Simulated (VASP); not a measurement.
**Driving VASP from ASE on Bi2Se3 (Paraguanajuatite)**

Do ASE scripts that read Bi2Se3 (Paraguanajuatite) from different structure formats give one answer, and do several routes find one equilibrium volume? All runs use PBEsol. Left out of this account: 1 further run (fields: a reference on another mesh). The start is a cell from a database of measured crystal structures.

Main program and level: VASP 6.6.1; PBEsol; plane waves and PAW (Bi_d, Se).

**1. Starting point**

The structure is trigonal, space group R-3m (No. 166). Conventional cell: a = 4.143 Å, b = 4.143 Å, c = 28.636 Å, α = 90.00°, β = 90.00°, γ = 120.00°. Nearest to Bi lie 6 Se at 2.85 to 3.07 Å. Nearest to Se lie 6 Bi at 3.07 Å. Se has 3 Bi at 2.85 Å nearest. Farther neighbours and most contacts between anions are not listed.

As a file:

```cif
data_structure
_symmetry_space_group_name_H-M 'P 1'
_symmetry_Int_Tables_number 1
_cell_length_a 9.8405
_cell_length_b 9.8405
_cell_length_c 9.8405
_cell_angle_alpha 24.304
_cell_angle_beta 24.304
_cell_angle_gamma 24.304
_cell_volume 141.89
loop_
_atom_site_label
_atom_site_type_symbol
_atom_site_fract_x
_atom_site_fract_y
_atom_site_fract_z
_atom_site_occupancy
Bi1 Bi 0.40080 0.40080 0.40080 1
Bi2 Bi 0.59920 0.59920 0.59920 1
Se3 Se 0.00000 0.00000 0.00000 1
Se4 Se 0.21170 0.21170 0.21170 1
Se5 Se 0.78830 0.78830 0.78830 1
```

**2. Total energy, forces and stress (PBEsol, through ASE)**

A single point through ASE, with the structure typed into the script.

File run.py:

```python
import numpy as np
from ase.calculators.vasp import Vasp
from ase import Atoms
from ase.dft.bandgap import bandgap

atoms = Atoms(['Bi', 'Bi', 'Se', 'Se', 'Se'],
              cell=[[2.0715, 1.19598108, 9.54533333], [-2.0715, 1.19598108, 9.54533333], [0.0, -2.39196217, 9.54533333]],
              scaled_positions=[[0.4008, 0.4008, 0.4008], [0.5992, 0.5992, 0.5992], [0.0, 0.0, 0.0], [0.2117, 0.2117, 0.2117], [0.7883, 0.7883, 0.7883]],
              pbc=True)

calc = Vasp(
    xc='pbesol',
    pp='PBE',
    prec='Accurate',
    encut=400,
    ediff=1e-06,
    nelm=100,
    ismear=-1,
    sigma=0.05,
    lreal=False,
    algo='Normal',
    nbands=30,
    lorbit=11,
    lwave=False,
    lcharg=False,
    kpar=4,
    isif=2,
    pp_version='64',
    setups={'Bi': '_d', 'Se': ''},
    kpts=(9, 9, 9),
    gamma=True,
    txt='vasp.out',
)
atoms.calc = calc

print("energy (eV):", round(atoms.get_potential_energy(), 6))
print("Fermi level (eV):", round(calc.get_fermi_level(), 4))
print("forces (eV/A):")
print(np.round(atoms.get_forces(), 4))
print("stress (GPa, Voigt, tension positive):", np.round(atoms.get_stress() * 160.21766, 3))
gap, p1, p2 = bandgap(calc, direct=False)
print("gap on the mesh (eV):", round(gap, 4))
```

The projector-augmented-wave data sets are Bi_d and Se (PBE family, release 64).

Started as:

```bash
export ASE_VASP_COMMAND="mpirun -np 4 vasp_std"
python run.py
```

What it wrote:

```text
energy (eV): -22.04481
Fermi level (eV): 4.8986
forces (eV/A):
[[ 0.      0.     -0.1632]
 [ 0.     -0.      0.1632]
 [ 0.     -0.      0.    ]
 [ 0.      0.     -0.0737]
 [ 0.     -0.      0.0737]]
stress (GPa, Voigt, tension positive): [ 0.316  0.316  0.282 -0.    -0.    -0.   ]
gap on the mesh (eV): 0.1332
```

Wall time 2.8 min (4 MPI ranks of Intel Xeon Platinum 8488C (Sapphire Rapids), shared host); peak memory 2.6 GiB.

Lines that name or quote the potential files are left out of all logs, and their timing lines are given in words.

The INCAR that ASE wrote:

```
ENCUT = 400.000000
SIGMA = 0.050000
EDIFF = 1.00e-06
ALGO = Normal
GGA = PS
PREC = Accurate
ISIF = 2
ISMEAR = -1
KPAR = 4
LORBIT = 11
NBANDS = 30
NELM = 100
LCHARG = .FALSE.
LWAVE = .FALSE.
LREAL = .FALSE.
```

ASE turned this into the KPOINTS:

```
KPOINTS created by Atomic Simulation Environment
0
Gamma
9 9 9
0 0 0
```

vasp.out:

```text
[banner, memory and clock lines left out]
running    4 mpi-ranks, on    1 nodes
 distrk:  each k-point on    1 cores,    4 groups
 distr:  one band on    1 cores,    1 groups

 POSCAR found type information on POSCAR BiSe
 POSCAR found :  2 types and       5 ions
|                                                                             |
|               ----> ADVICE to this user running VASP <----                  |
|                                                                             |
|     You enforced a specific xc type in the INCAR file but a different       |
|     [... a line on the potential file left out ...]
|     I HOPE YOU KNOW WHAT YOU ARE DOING!                                     |
|                                                                             |

 LDA part: xc-table for (Slater+PW92), standard interpolation
 POSCAR, INCAR and KPOINTS ok, starting setup
 FFT: planning ... GRIDC
 FFT: planning ... GRID_SOFT
 FFT: planning ... GRID
 WAVECAR not read
 entering main loop
       N       E                     dE             d eps       ncg     rms          rms(c)
DAV:   1     0.424279758340E+03    0.42428E+03   -0.20021E+04  5100   0.138E+03
DAV:   2     0.262893220256E+02   -0.39799E+03   -0.38367E+03  5442   0.381E+02
DAV:   3    -0.208410604164E+02   -0.47130E+02   -0.45059E+02  6752   0.145E+02
DAV:   4    -0.227162494413E+02   -0.18752E+01   -0.18613E+01  5976   0.303E+01
DAV:   5    -0.227812494365E+02   -0.65000E-01   -0.64955E-01  6886   0.569E+00    0.505E+00
DAV:   6    -0.220486777460E+02    0.73257E+00   -0.11510E+00  6618   0.763E+00    0.317E+00
DAV:   7    -0.220441496525E+02    0.45281E-02   -0.32973E-01  5822   0.251E+00    0.158E+00
DAV:   8    -0.220453538000E+02   -0.12041E-02   -0.42598E-02  6546   0.113E+00    0.509E-01
DAV:   9    -0.220448289687E+02    0.52483E-03   -0.22102E-03  6566   0.445E-01    0.118E-01
DAV:  10    -0.220449033305E+02   -0.74362E-04   -0.12054E-03  5718   0.179E-01    0.481E-02
DAV:  11    -0.220449269784E+02   -0.23648E-04   -0.13726E-04  6152   0.711E-02    0.296E-02
DAV:  12    -0.220449392802E+02   -0.12302E-04   -0.31525E-05  5474   0.284E-02    0.783E-03
DAV:  13    -0.220449396458E+02   -0.36551E-06   -0.40650E-06  4998   0.189E-02
   1 F= -.22044940E+02 E0= -.22044810E+02  d E =-.258381E-03
```

Parts of OUTCAR (step 2):

```text
ion  position               nearest neighbor table
   1  0.401  0.401  0.401-   5 2.85   5 2.85   5 2.85   3 3.07   3 3.07   3 3.07
   2  0.599  0.599  0.599-   4 2.85   4 2.85   4 2.85   3 3.07   3 3.07   3 3.07
   3  0.000  0.000  0.000-   2 3.07   2 3.07   1 3.07   1 3.07   2 3.07   1 3.07
   4  0.212  0.212  0.212-   2 2.85   2 2.85   2 2.85
   5  0.788  0.788  0.788-   1 2.85   1 2.85   1 2.85

  LATTYP: Found a trigonal (rhomboedric) cell.
 ALAT       =     9.8404710952
 COS(alpha) =     0.9113725832

 Subroutine GETGRP returns: Found 12 space group operations
 (whereof 12 operations were pure point group operations)

The static configuration has the point symmetry D_3d.

 Found     85 irreducible k-points:

   k-points           NKPTS =     85   k-points in BZ     NKDIM =     85   number of bands    NBANDS=     30

   dimension x,y,z NGX =    64 NGY =   64 NGZ =   64
   dimension x,y,z NGXF=   128 NGYF=  128 NGZF=  128

   ENCUT  =  400.0 eV  29.40 Ry    5.42 a.u.  16.05 16.05 16.05*2*pi/ulx,y,z

   NELECT =      48.0000    total number of electrons

 k-points in reciprocal lattice and weights: KPOINTS created by Atomic Simulation Env
   0.00000000  0.00000000  0.00000000       0.001
   0.11111111 -0.00000000  0.00000000       0.008
   0.22222222  0.00000000  0.00000000       0.008
   0.33333333 -0.00000000  0.00000000       0.008
   0.44444444  0.00000000  0.00000000       0.008
   0.11111111  0.11111111  0.00000000       0.008
   0.22222222  0.11111111 -0.00000000       0.016
   0.33333333  0.11111111  0.00000000       0.016
   0.44444444  0.11111111  0.00000000       0.016
[...]
0.44444444  0.44444444  0.44444444       0.003
  -0.44444444  0.44444444  0.44444444       0.008

 average (electrostatic) potential at core
       1-106.1106       2-106.1106       3 -52.9820       4 -53.1304       5 -53.1304

 E-fermi :   4.8986

 k-point     1 :       0.0000    0.0000    0.0000
  band No.  band energies     occupation
    ...
     20       2.9593      2.00000
     21       2.9593      2.00000
     22       3.6237      2.00000
     23       3.6237      2.00000
     24       4.8279      1.60885
     25       4.9611      0.44527
     26       6.1856      0.00000
     27       6.1856      0.00000
     28       6.8992      0.00000
     29       7.5171      0.00000
    ...

 k-point     2 :       0.1111   -0.0000    0.0000
  band No.  band energies     occupation
    ...
     20       3.0917      2.00000
     21       3.4134      2.00000
     22       3.4871      2.00000
     23       3.7720      2.00000
     24       4.1932      2.00000
     25       5.7927      0.00000
     26       6.5075      0.00000
     27       6.5823      0.00000
     28       6.9856      0.00000
     29       7.5051      0.00000
    ...

 k-point     3 :       0.2222    0.0000    0.0000
  band No.  band energies     occupation
    ...
     20       2.5844      2.00000
     21       3.1639      2.00000
     22       3.5703      2.00000
     23       3.7032      2.00000
     24       4.2894      1.99999
     25       6.0546      0.00000
     26       6.6213      0.00000
     27       6.9953      0.00000
     28       7.3777      0.00000
     29       7.7958      0.00000
    ...

  Total       -0.2798926     -0.2798926     -0.2496368      0.0000000      0.0000000      0.0000000
  in kB       -3.1604606     -3.1604606     -2.8188211      0.0000000      0.0000000      0.0000000
  external PRESSURE =      -3.0465808 kB  Pullay stress =       0.0000000 kB

  energy-cutoff  :      400.00
  volume of cell :      141.89
      direct lattice vectors                 reciprocal lattice vectors
     2.071500000  1.195981080  9.545333330     0.241370987  0.139355604  0.034921078
    -2.071500000  1.195981080  9.545333330    -0.241370987  0.139355604  0.034921078
     0.000000000 -2.391962170  9.545333330     0.000000000 -0.278711209  0.034921078

 POSITION                                       TOTAL-FORCE (eV/Angst)
 -----------------------------------------------------------------------------------
      0.00000     -0.00000     11.47731         0.000000      0.000000     -0.163211
      0.00000     -0.00000     17.15869         0.000000     -0.000000      0.163211
      0.00000      0.00000      0.00000         0.000000     -0.000000      0.000000
      0.00000     -0.00000      6.06224         0.000000      0.000000     -0.073746
      0.00000     -0.00000     22.57376         0.000000     -0.000000      0.073746
 -----------------------------------------------------------------------------------
    total drift:                               -0.000000     -0.000000      0.000000

  FREE ENERGIE OF THE ION-ELECTRON SYSTEM (eV)
  ---------------------------------------------------
  free  energy   TOTEN  =       -22.0449396458 eV

  energy  without entropy=      -22.0446812644  energy(sigma->0) =      -22.04481046

 total charge
# of ion       s       p       d       tot
------------------------------------------
    1        1.611   1.070   9.962  12.643
    2        1.611   1.070   9.962  12.643
    3        1.474   2.305   0.021   3.800
    4        1.493   2.252   0.023   3.768
    5        1.493   2.252   0.023   3.768
--------------------------------------------------
tot          7.681   8.949  19.991  36.621

[... 3 further parts left out ...]
```

The gap is read on the k-mesh alone, so it is an upper bound where the band edges lie off the mesh. The PAW data sets were made with PBE, which is usual practice but a small mismatch for other functionals.

Numbers from this step:

```yaml
scf_cycles: 13
electrons: 48
bands: 30
irreducible_k_points: 85
symmetry_operations: 12
free_energy_toten: -22.04 eV
energy_at_zero_smearing: -22.04 eV
fermi_energy: 4.899 eV
pressure: -0.3047 GPa
metallic: no
valence_top_at_k: 0, 0, 0
conduction_bottom_at_k: 0, 0, 0
least_direct_gap_at_k: 0, 0, 0
gap_on_the_k_mesh: 0.1332 eV
least_direct_gap_on_the_k_mesh: 0.1332 eV
```

Force by atom:

```tsv
atom	x (eV/Å)	y (eV/Å)	z (eV/Å)	size
Bi1	0.000	0.000	-0.163	0.163
Bi2	0.000	0.000	0.163	0.163
Se3	0.000	0.000	0.000	0.000
Se4	0.000	0.000	-0.074	0.074
Se5	0.000	0.000	0.074	0.074
```

The pressure is -0.30 GPa and the largest force 0.163 eV/Å, so the cell is not at a minimum at these settings.

[end of part 1 of 4]

[Lines on the potential files, build, host, timing and source positions are cut from VASP's logs without a mark.]

[Logs are printed without paths, hosts, clocks, repeated set-up lines and the standing remarks that a program may print on its own settings, such as how far it seeks lower states.]

[Hosts, paths, dates, database ids (printed as entryN), source tags and the programs' standing remarks are cut or masked in the printed files.]

[A measured line is paired with the nearest computed mode of its activity, which favours agreement.]

[In band tables of VASP the shares of atoms and orbitals are scaled to a sum of 1 inside the atoms' spheres.]
